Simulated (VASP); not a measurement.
# Ac (Fm-3m) in VASP: further runs

Runs on Ac. Level: PBE. Tasks: electric field gradients.

Everything below comes from runs of VASP 6.6.1. Logs are shortened: lines on timing, memory, paths and dates and some standing lists are left out, and cuts for length are marked.

## Step 1: The undisturbed crystal

It takes space group Fm-3m (No. 225, cubic). The conventional cell has a = 5.311 Å, b = 5.311 Å, c = 5.311 Å, α = 90.00°, β = 90.00°, γ = 90.00°. Ac (site symmetry m-3m) is surrounded by 12 Ac at 3.76 Å.

## Step 2: Electric field gradients, PBE (x and y stretched by -1.5 %, z held, crystal datasets)

The input, INCAR:

```
PREC     = Accurate       # precision mode
ENCUT    = 520            # plane-wave cutoff, eV
EDIFF    = 1E-8           # SCF threshold, eV
ISMEAR   = -1             # smearing method
SIGMA    = 0.05           # smearing width, eV
LREAL    = False          # projectors in reciprocal space
LASPH    = True           # aspherical terms in the spheres
NELM     = 100            # most SCF steps
ALGO     = Fast           # electronic algorithm
ISIF     = 2              # what is computed and relaxed
LWAVE    = False          # write WAVECAR
LCHARG   = False          # write CHGCAR
GGA      = PE             # functional
LEFG     = True         
NBANDS   = 12             # bands
```

The input, KPOINTS:

```
Automatic mesh
0
Gamma
  11 11 11
```

The input, POSCAR:

```
Ac
1.0
    0.0000000000      2.6156675000      2.6555000000
    2.6156675000      0.0000000000      2.6555000000
    2.6156675000      2.6156675000      0.0000000000
Ac
1
Direct
    0.0000000000      0.0000000000      0.0000000000
```

Potentials or basis: VASP PAW PBE potentials, release 64 (Ac).

Command:

```
> cat potpaw_PBE.64/Ac/POTCAR > POTCAR
> mpirun -np 1 vasp_std > vasp.out
```

OUTCAR:

```text
PREC = Accurate
   ENCUT = 520
   EDIFF = 1E-8
   ISMEAR = -1
   LREAL = False
   LASPH = True
   NELM = 100
   ISIF = 2
   GGA = PE

 ion  position               nearest neighbor table
   1  0.000  0.000  0.000-

  LATTYP: Found a body centered tetragonal cell.
 ALAT       =     3.6991124532
 C/A-ratio  =     1.4357498095

  Lattice vectors:

 A1 = (  -2.6156675000,   0.0000000000,   2.6555000000)
 A2 = (   2.6156675000,   0.0000000000,   2.6555000000)
 A3 = (   0.0000000000,   2.6156675000,  -2.6555000000)

Analysis of symmetry for initial positions (statically):
=====================================================================
 Subroutine PRICEL returns:
 Original cell was already a primitive cell.

 Routine SETGRP: Setting up the symmetry group for a
 body centered tetragonal supercell.

 Subroutine GETGRP returns: Found 16 space group operations
 (whereof 16 operations were pure point group operations)
 out of a pool of 16 trial point group operations.

The static configuration has the point symmetry D_4h.

Analysis of symmetry for dynamics (positions and initial velocities):
=====================================================================
 Subroutine PRICEL returns:
 Original cell was already a primitive cell.

 Routine SETGRP: Setting up the symmetry group for a
 body centered tetragonal supercell.

 Subroutine GETGRP returns: Found 16 space group operations
 (whereof 16 operations were pure point group operations)
 out of a pool of 16 trial point group operations.

The dynamic configuration has the point symmetry D_4h.

 Subroutine INISYM returns: Found 16 space group operations
 (whereof 16 operations are pure point group operations),
 and found     1 'primitive' translations

----------------------------------------------------------------------------------------

                                     Primitive cell

  volume of cell :      36.3364

  direct lattice vectors                    reciprocal lattice vectors
     0.000000000  2.615667500  2.655500000    -0.191155795  0.191155795  0.188288458
     2.615667500  0.000000000  2.655500000     0.191155795 -0.191155795  0.188288458
     2.615667500  2.615667500  0.000000000     0.191155795  0.191155795 -0.188288458

  length of vectors
[... 120 lines left out ...]
 Free energy of the ion-electron system (eV)
  ---------------------------------------------------
  ext. energy  EPLUGINS =         0.00000000
  ---------------------------------------------------
  free energy    TOTEN  =        -3.86560369 eV

  energy without entropy =       -3.84916169  energy(sigma->0) =       -3.85738269

 E-fermi :   7.9470     XC(G=0): -10.3135

 val. band max:        7.9394520966   @ k =  -0.3636   0.0909   0.3636
 cond. band min:       7.9522402033   @ k =  -0.2727   0.3636   0.1818
 fundamental gap:      0.0127881068
 Fermi energy:         7.9469731420

 k-point     1 :       0.0000    0.0000    0.0000
  band No.  band energies     occupation
      1     -27.3665      2.00000
      2      -6.0536      2.00000
      3      -6.0465      2.00000
      4      -6.0465      2.00000
      5       3.6687      2.00000
      6       9.5641      0.00000
      7       9.7186      0.00000
      8       9.7186      0.00000
      9      10.3318      0.00000
     10      12.0198      0.00000
     11      12.1593      0.00000
     12      12.1593      0.00000
[... 331 lines left out ...]
 k-point    24 :      -0.1818    0.1818    0.0000
  band No.  band energies     occupation
      1     -27.2186      2.00000
      2      -7.4836      2.00000
      3      -6.6409      2.00000
      4      -6.1774      2.00000
      5       6.2705      2.00000
      6       8.0680      0.16318
      7       9.0359      0.00000
      8      10.4237      0.00000
      9      10.4957      0.00000
     10      12.2833      0.00000
     11      12.4964      0.00000
     12      13.2571      0.00000

 [... further k-points ...]
[... 5 lines left out ...]
  --------------------------------------------------------------------------------------
  -------------------------------------------------------------------------------------
  Total        1.7979238      1.7979238      1.7375997      0.0000000      0.0000000     -0.0000000
  in kB       79.2757742     79.2757742     76.6159068      0.0000000      0.0000000     -0.0000000
  external PRESSURE =      78.3891517 kB  Pullay stress =       0.0000000 kB

 VOLUME and BASIS-vectors are now :
 -----------------------------------------------------------------------------
  energy-cutoff  :      520.00
  volume of cell :       36.34
      direct lattice vectors                 reciprocal lattice vectors
     0.000000000  2.615667500  2.655500000    -0.191155795  0.191155795  0.188288458
     2.615667500  0.000000000  2.655500000     0.191155795 -0.191155795  0.188288458
     2.615667500  2.615667500  0.000000000     0.191155795  0.191155795 -0.188288458

 POSITION                                       TOTAL-FORCE (eV/Angst)
 -----------------------------------------------------------------------------------
      0.00000      0.00000      0.00000         0.000000      0.000000     -0.000000
 -----------------------------------------------------------------------------------
    total drift:                                0.000000      0.000000      0.000000

  FREE ENERGIE OF THE ION-ELECTRON SYSTEM (eV)
  ---------------------------------------------------
  free  energy   TOTEN  =        -3.8656036855 eV

  energy  without entropy=       -3.8491616900  energy(sigma->0) =       -3.85738269

 Electric field gradients (V/A^2)
---------------------------------------------------------------------
 ion       V_xx      V_yy      V_zz      V_xy      V_xz      V_yz
---------------------------------------------------------------------
   1       5.009     5.009   -10.019     0.000     0.000     0.000
---------------------------------------------------------------------

 Electric field gradients after diagonalization (V/A^2)
 (convention: |V_zz| > |V_xx| > |V_yy|)
----------------------------------------------------------------------
 ion       V_xx      V_yy      V_zz     asymmetry (V_yy - V_xx)/ V_zz
----------------------------------------------------------------------
   1       5.009     5.009   -10.019       0.000
----------------------------------------------------------------------

           NMR quadrupolar parameters

 Cq : quadrupolar parameter    Cq=e*Q*V_zz/h
 eta: asymmetry parameters     (V_yy - V_xx)/ V_zz
 Q  : nuclear electric quadrupole moment in mb (millibarn)
----------------------------------------------------------------------
 ion       Cq(MHz)       eta       Q (mb)
----------------------------------------------------------------------
   1      -0.024       0.000       1.000
----------------------------------------------------------------------
```

Run time: 60 s. Hardware: 1 thread of Intel Xeon 6975P-C (Granite Rapids), shared host; peak memory 0.21 GiB.

Results:

- Free energy: -3.8656 eV
- Pressure: 7.8 GPa
- Band gap on the k mesh: none (metal or under the smearing width)

Stress tensor (GPa, compression positive):
```
7.93 0.00 0.00
0.00 7.93 0.00
0.00 0.00 7.66
```

Electric field gradients, principal values (V/Å²):
```tsv
atom	Vxx	Vyy	Vzz
1 Ac	5.009	5.009	-10.019
```

Caveat: spin-orbit coupling is left out, which moves the levels of the heavy elements.

## Step 3: Electric field gradients, PBE (volume scaled by 0.9405, crystal datasets)

The input, INCAR:

```
SYSTEM = Ac
ALGO = Normal
EDIFF = 1E-8
ENCUT = 520
GGA = PE
ISIF = 2
ISMEAR = -1
LASPH = .TRUE.
LCHARG = .FALSE.
LEFG = .TRUE.
LREAL = .FALSE.
LWAVE = .FALSE.
NBANDS = 12
NELM = 60
PREC = Accurate
SIGMA = 0.05
```

The input, KPOINTS:

```
k-points
0
G
  11 11 11
  0 0 0
```

The input, POSCAR:

```
Ac
1.0
    0.0000000000      2.6017520517      2.6017520517
    2.6017520517      0.0000000000      2.6017520517
    2.6017520517      2.6017520517      0.0000000000
Ac
1
Direct
    0.0000000000      0.0000000000      0.0000000000
```

Potentials or basis: VASP PAW PBE potentials, release 64 (Ac).

Command:

```
> cat potpaw_PBE.64/Ac/POTCAR > POTCAR
> mpirun -np 1 vasp_std > vasp.out
```

OUTCAR:

```text
SYSTEM = Ac
   EDIFF = 1E-8
   ENCUT = 520
   GGA = PE
   ISIF = 2
   ISMEAR = -1
   LASPH = .TRUE.
   LREAL = .FALSE.
   NELM = 60
   PREC = Accurate

 ion  position               nearest neighbor table
   1  0.000  0.000  0.000-

  LATTYP: Found a face centered cubic cell.
 ALAT       =     5.2035041034

  Lattice vectors:

 A1 = (   0.0000000000,   2.6017520517,   2.6017520517)
 A2 = (   2.6017520517,   0.0000000000,   2.6017520517)
 A3 = (   2.6017520517,   2.6017520517,   0.0000000000)

Analysis of symmetry for initial positions (statically):
=====================================================================
 Subroutine PRICEL returns:
 Original cell was already a primitive cell.

 Routine SETGRP: Setting up the symmetry group for a
 face centered cubic supercell.

 Subroutine GETGRP returns: Found 48 space group operations
 (whereof 48 operations were pure point group operations)
 out of a pool of 48 trial point group operations.

The static configuration has the point symmetry O_h .

Analysis of symmetry for dynamics (positions and initial velocities):
=====================================================================
 Subroutine PRICEL returns:
 Original cell was already a primitive cell.

 Routine SETGRP: Setting up the symmetry group for a
 face centered cubic supercell.

 Subroutine GETGRP returns: Found 48 space group operations
 (whereof 48 operations were pure point group operations)
 out of a pool of 48 trial point group operations.

The dynamic configuration has the point symmetry O_h .

 Subroutine INISYM returns: Found 48 space group operations
 (whereof 48 operations are pure point group operations),
 and found     1 'primitive' translations

----------------------------------------------------------------------------------------

                                     Primitive cell

  volume of cell :      35.2231

  direct lattice vectors                    reciprocal lattice vectors
     0.000000000  2.601752052  2.601752052    -0.192178190  0.192178190  0.192178190
     2.601752052  0.000000000  2.601752052     0.192178190 -0.192178190  0.192178190
     2.601752052  2.601752052  0.000000000     0.192178190  0.192178190 -0.192178190

  length of vectors
     3.679433037  3.679433037  3.679433037     0.332862389  0.332862389  0.332862389

  position of ions in fractional coordinates (direct lattice)
     0.000000000  0.000000000  0.000000000

  ion indices of the primitive-cell ions
   primitive index   ion index
                 1           1

----------------------------------------------------------------------------------------

 KPOINTS: k-points

Automatic generation of k-mesh.
 Grid dimensions read from file:
 generate k-points for:   11   11   11

 Generating k-lattice:

  Cartesian coordinates                     Fractional coordinates (reciprocal lattice)
    -0.017470745  0.017470745  0.017470745     0.090909091  0.000000000  0.000000000
[... 67 lines left out ...]
   POTIM  = 0.5000    time-step for ionic-motion
   TEBEG  =    0.0;   TEEND  =   0.0 temperature during run
   PSTRESS=    0.0 pullay stress
   NELECT =      11.0000    total number of electrons
   NUPDOWN=      -1.0000    fix difference up-down
   EMIN   =  10.00;   EMAX   =-10.00  energy-range for DOS
   EFERMI =   0.00;   METHOD = LEGACY
   ISMEAR =    -1;   SIGMA  =   0.05  broadening in eV -4-tet -1-fermi 0-gaus
   EFERMI_NEDOS =   21; number of points for ismear=-14 and -15
   IALGO  =     38    algorithm
   IMIX   =      4    mixing-type and parameters
     AMIX     =   0.40;   BMIX     =  1.00
     AMIX_MAG =   1.60;   BMIX_MAG =  1.00
  volume/ion in A,a.u.               =      35.22       237.70
  Fermi-wavevector in a.u.,A,eV,Ry     =   1.110699  2.098917 16.784866  1.233653
  Thomas-Fermi vector in A             =   2.247254
   LORBIT       =      0    0 simple, 1 ext, 2 COOP (PROOUT), +10 PAW based schemes
   GGA     = PE    functional components
   LHFCALC =     F    Hartree Fock is set to
   AEXX    =    0.0000 exact exchange contribution
   IVDW    =     0    specifies the selected vdW correction
   LEPSILON=     F    determine dielectric tensor
   LRPA    =     F    only Hartree local field effects (RPA)
 non-spin polarized calculation
  energy-cutoff  :      520.00
  volume of cell :       35.22
 maximum number of plane-waves:       959
   NGX = 13   NGY = 13   NGZ = 13

 number of electron      10.9999999 magnetization

 Free energy of the ion-electron system (eV)
  ---------------------------------------------------
  ext. energy  EPLUGINS =         0.00000000
  ---------------------------------------------------
  free energy    TOTEN  =        -3.80622030 eV

  energy without entropy =       -3.78923361  energy(sigma->0) =       -3.79772696

 E-fermi :   8.2425     XC(G=0): -10.4559

 val. band max:        8.1731783231   @ k =   0.2727   0.1818   0.0909
 cond. band min:       8.2449970669   @ k =  -0.4545   0.1818   0.0000
 fundamental gap:      0.0718187438
 Fermi energy:         8.2425257248

 k-point     1 :       0.0000    0.0000    0.0000
  band No.  band energies     occupation
      1     -27.0568      2.00000
      2      -5.6466      2.00000
      3      -5.6466      2.00000
      4      -5.6466      2.00000
      5       3.9715      2.00000
      6       9.9803      0.00000
      7       9.9803      0.00000
      8       9.9803      0.00000
      9      10.5598      0.00000
     10      12.4056      0.00000
     11      12.4056      0.00000
     12      12.4056      0.00000
[... 331 lines left out ...]
 k-point    24 :      -0.1818    0.1818    0.0000
  band No.  band energies     occupation
      1     -26.8910      2.00000
      2      -7.1775      2.00000
      3      -6.2969      2.00000
      4      -5.8052      2.00000
      5       6.6519      2.00000
      6       8.3836      0.11237
      7       9.2842      0.00000
      8      10.6726      0.00000
      9      10.7518      0.00000
     10      12.6633      0.00000
     11      12.9002      0.00000
     12      13.7167      0.00000

 [... further k-points ...]
[... 5 lines left out ...]
  --------------------------------------------------------------------------------------
  -------------------------------------------------------------------------------------
  Total        2.0571061      2.0571061      2.0571061      0.0000000     -0.0000000      0.0000000
  in kB       93.5706322     93.5706322     93.5706322      0.0000000     -0.0000000      0.0000000
  external PRESSURE =      93.5706322 kB  Pullay stress =       0.0000000 kB

 VOLUME and BASIS-vectors are now :
 -----------------------------------------------------------------------------
  energy-cutoff  :      520.00
  volume of cell :       35.22
      direct lattice vectors                 reciprocal lattice vectors
     0.000000000  2.601752052  2.601752052    -0.192178190  0.192178190  0.192178190
     2.601752052  0.000000000  2.601752052     0.192178190 -0.192178190  0.192178190
     2.601752052  2.601752052  0.000000000     0.192178190  0.192178190 -0.192178190

 POSITION                                       TOTAL-FORCE (eV/Angst)
 -----------------------------------------------------------------------------------
      0.00000      0.00000      0.00000         0.000000     -0.000000      0.000000
 -----------------------------------------------------------------------------------
    total drift:                                0.000000      0.000000      0.000000

  FREE ENERGIE OF THE ION-ELECTRON SYSTEM (eV)
  ---------------------------------------------------
  free  energy   TOTEN  =        -3.8062203030 eV

  energy  without entropy=       -3.7892336120  energy(sigma->0) =       -3.79772696

 Electric field gradients (V/A^2)
---------------------------------------------------------------------
 ion       V_xx      V_yy      V_zz      V_xy      V_xz      V_yz
---------------------------------------------------------------------
   1      -0.000    -0.000     0.000     0.000     0.000     0.000
---------------------------------------------------------------------

 Electric field gradients after diagonalization (V/A^2)
 (convention: |V_zz| > |V_xx| > |V_yy|)
----------------------------------------------------------------------
 ion       V_xx      V_yy      V_zz     asymmetry (V_yy - V_xx)/ V_zz
----------------------------------------------------------------------
   1      -0.000    -0.000     0.000       0.000
----------------------------------------------------------------------

           NMR quadrupolar parameters

 Cq : quadrupolar parameter    Cq=e*Q*V_zz/h
 eta: asymmetry parameters     (V_yy - V_xx)/ V_zz
 Q  : nuclear electric quadrupole moment in mb (millibarn)
----------------------------------------------------------------------
 ion       Cq(MHz)       eta       Q (mb)
----------------------------------------------------------------------
   1       0.000       0.000       1.000
----------------------------------------------------------------------
```

OSZICAR:

```text
N       E                     dE             d eps       ncg     rms          rms(c)
DAV:   1     0.875371628481E+02    0.87537E+02   -0.43905E+03  1344   0.798E+02
DAV:   2     0.218673848993E+01   -0.85350E+02   -0.83000E+02  1520   0.203E+02
DAV:   3    -0.369081829760E+01   -0.58776E+01   -0.57550E+01  2200   0.585E+01
DAV:   4    -0.387755351763E+01   -0.18674E+00   -0.18594E+00  2120   0.973E+00
DAV:   5    -0.388432281391E+01   -0.67693E-02   -0.67680E-02  1992   0.139E+00    0.881E+00
DAV:   6    -0.383166416546E+01    0.52659E-01   -0.47758E-02  2152   0.121E+00    0.528E+00
DAV:   7    -0.380637039208E+01    0.25294E-01   -0.66379E-02  2112   0.135E+00    0.342E-01
DAV:   8    -0.380622014951E+01    0.15024E-03   -0.43859E-03  1912   0.485E-01    0.202E-02
DAV:   9    -0.380622532502E+01   -0.51755E-05   -0.15960E-04  2164   0.966E-02    0.865E-03
DAV:  10    -0.380621971025E+01    0.56148E-05   -0.20958E-05  2188   0.283E-02    0.550E-03
DAV:  11    -0.380622067206E+01   -0.96181E-06   -0.20531E-06  1916   0.989E-03    0.112E-03
DAV:  12    -0.380622034295E+01    0.32911E-06   -0.14499E-07  2376   0.270E-03    0.327E-04
DAV:  13    -0.380622029547E+01    0.47480E-07   -0.48160E-09  1356   0.569E-04    0.918E-05
DAV:  14    -0.380622030302E+01   -0.75570E-08   -0.19209E-09  1272   0.297E-04
   1 F= -.38062203E+01 E0= -.37977270E+01  d E =-.169867E-01
```

Wall time 17 s (1 thread of Intel Xeon Platinum 8488C (Sapphire Rapids), shared host); peak memory 0.18 GiB.

Results:

* Free energy: -3.8062 eV
* Pressure: 9.4 GPa
* Band gap on the k mesh: none (metal or under the smearing width)

Electric field gradients, principal values (V/Å²):
```csv
atom,Vxx,Vyy,Vzz
1 Ac,0.000,0.000,0.000
```

Caveat: spin-orbit coupling is left out, which moves the levels of the heavy elements.
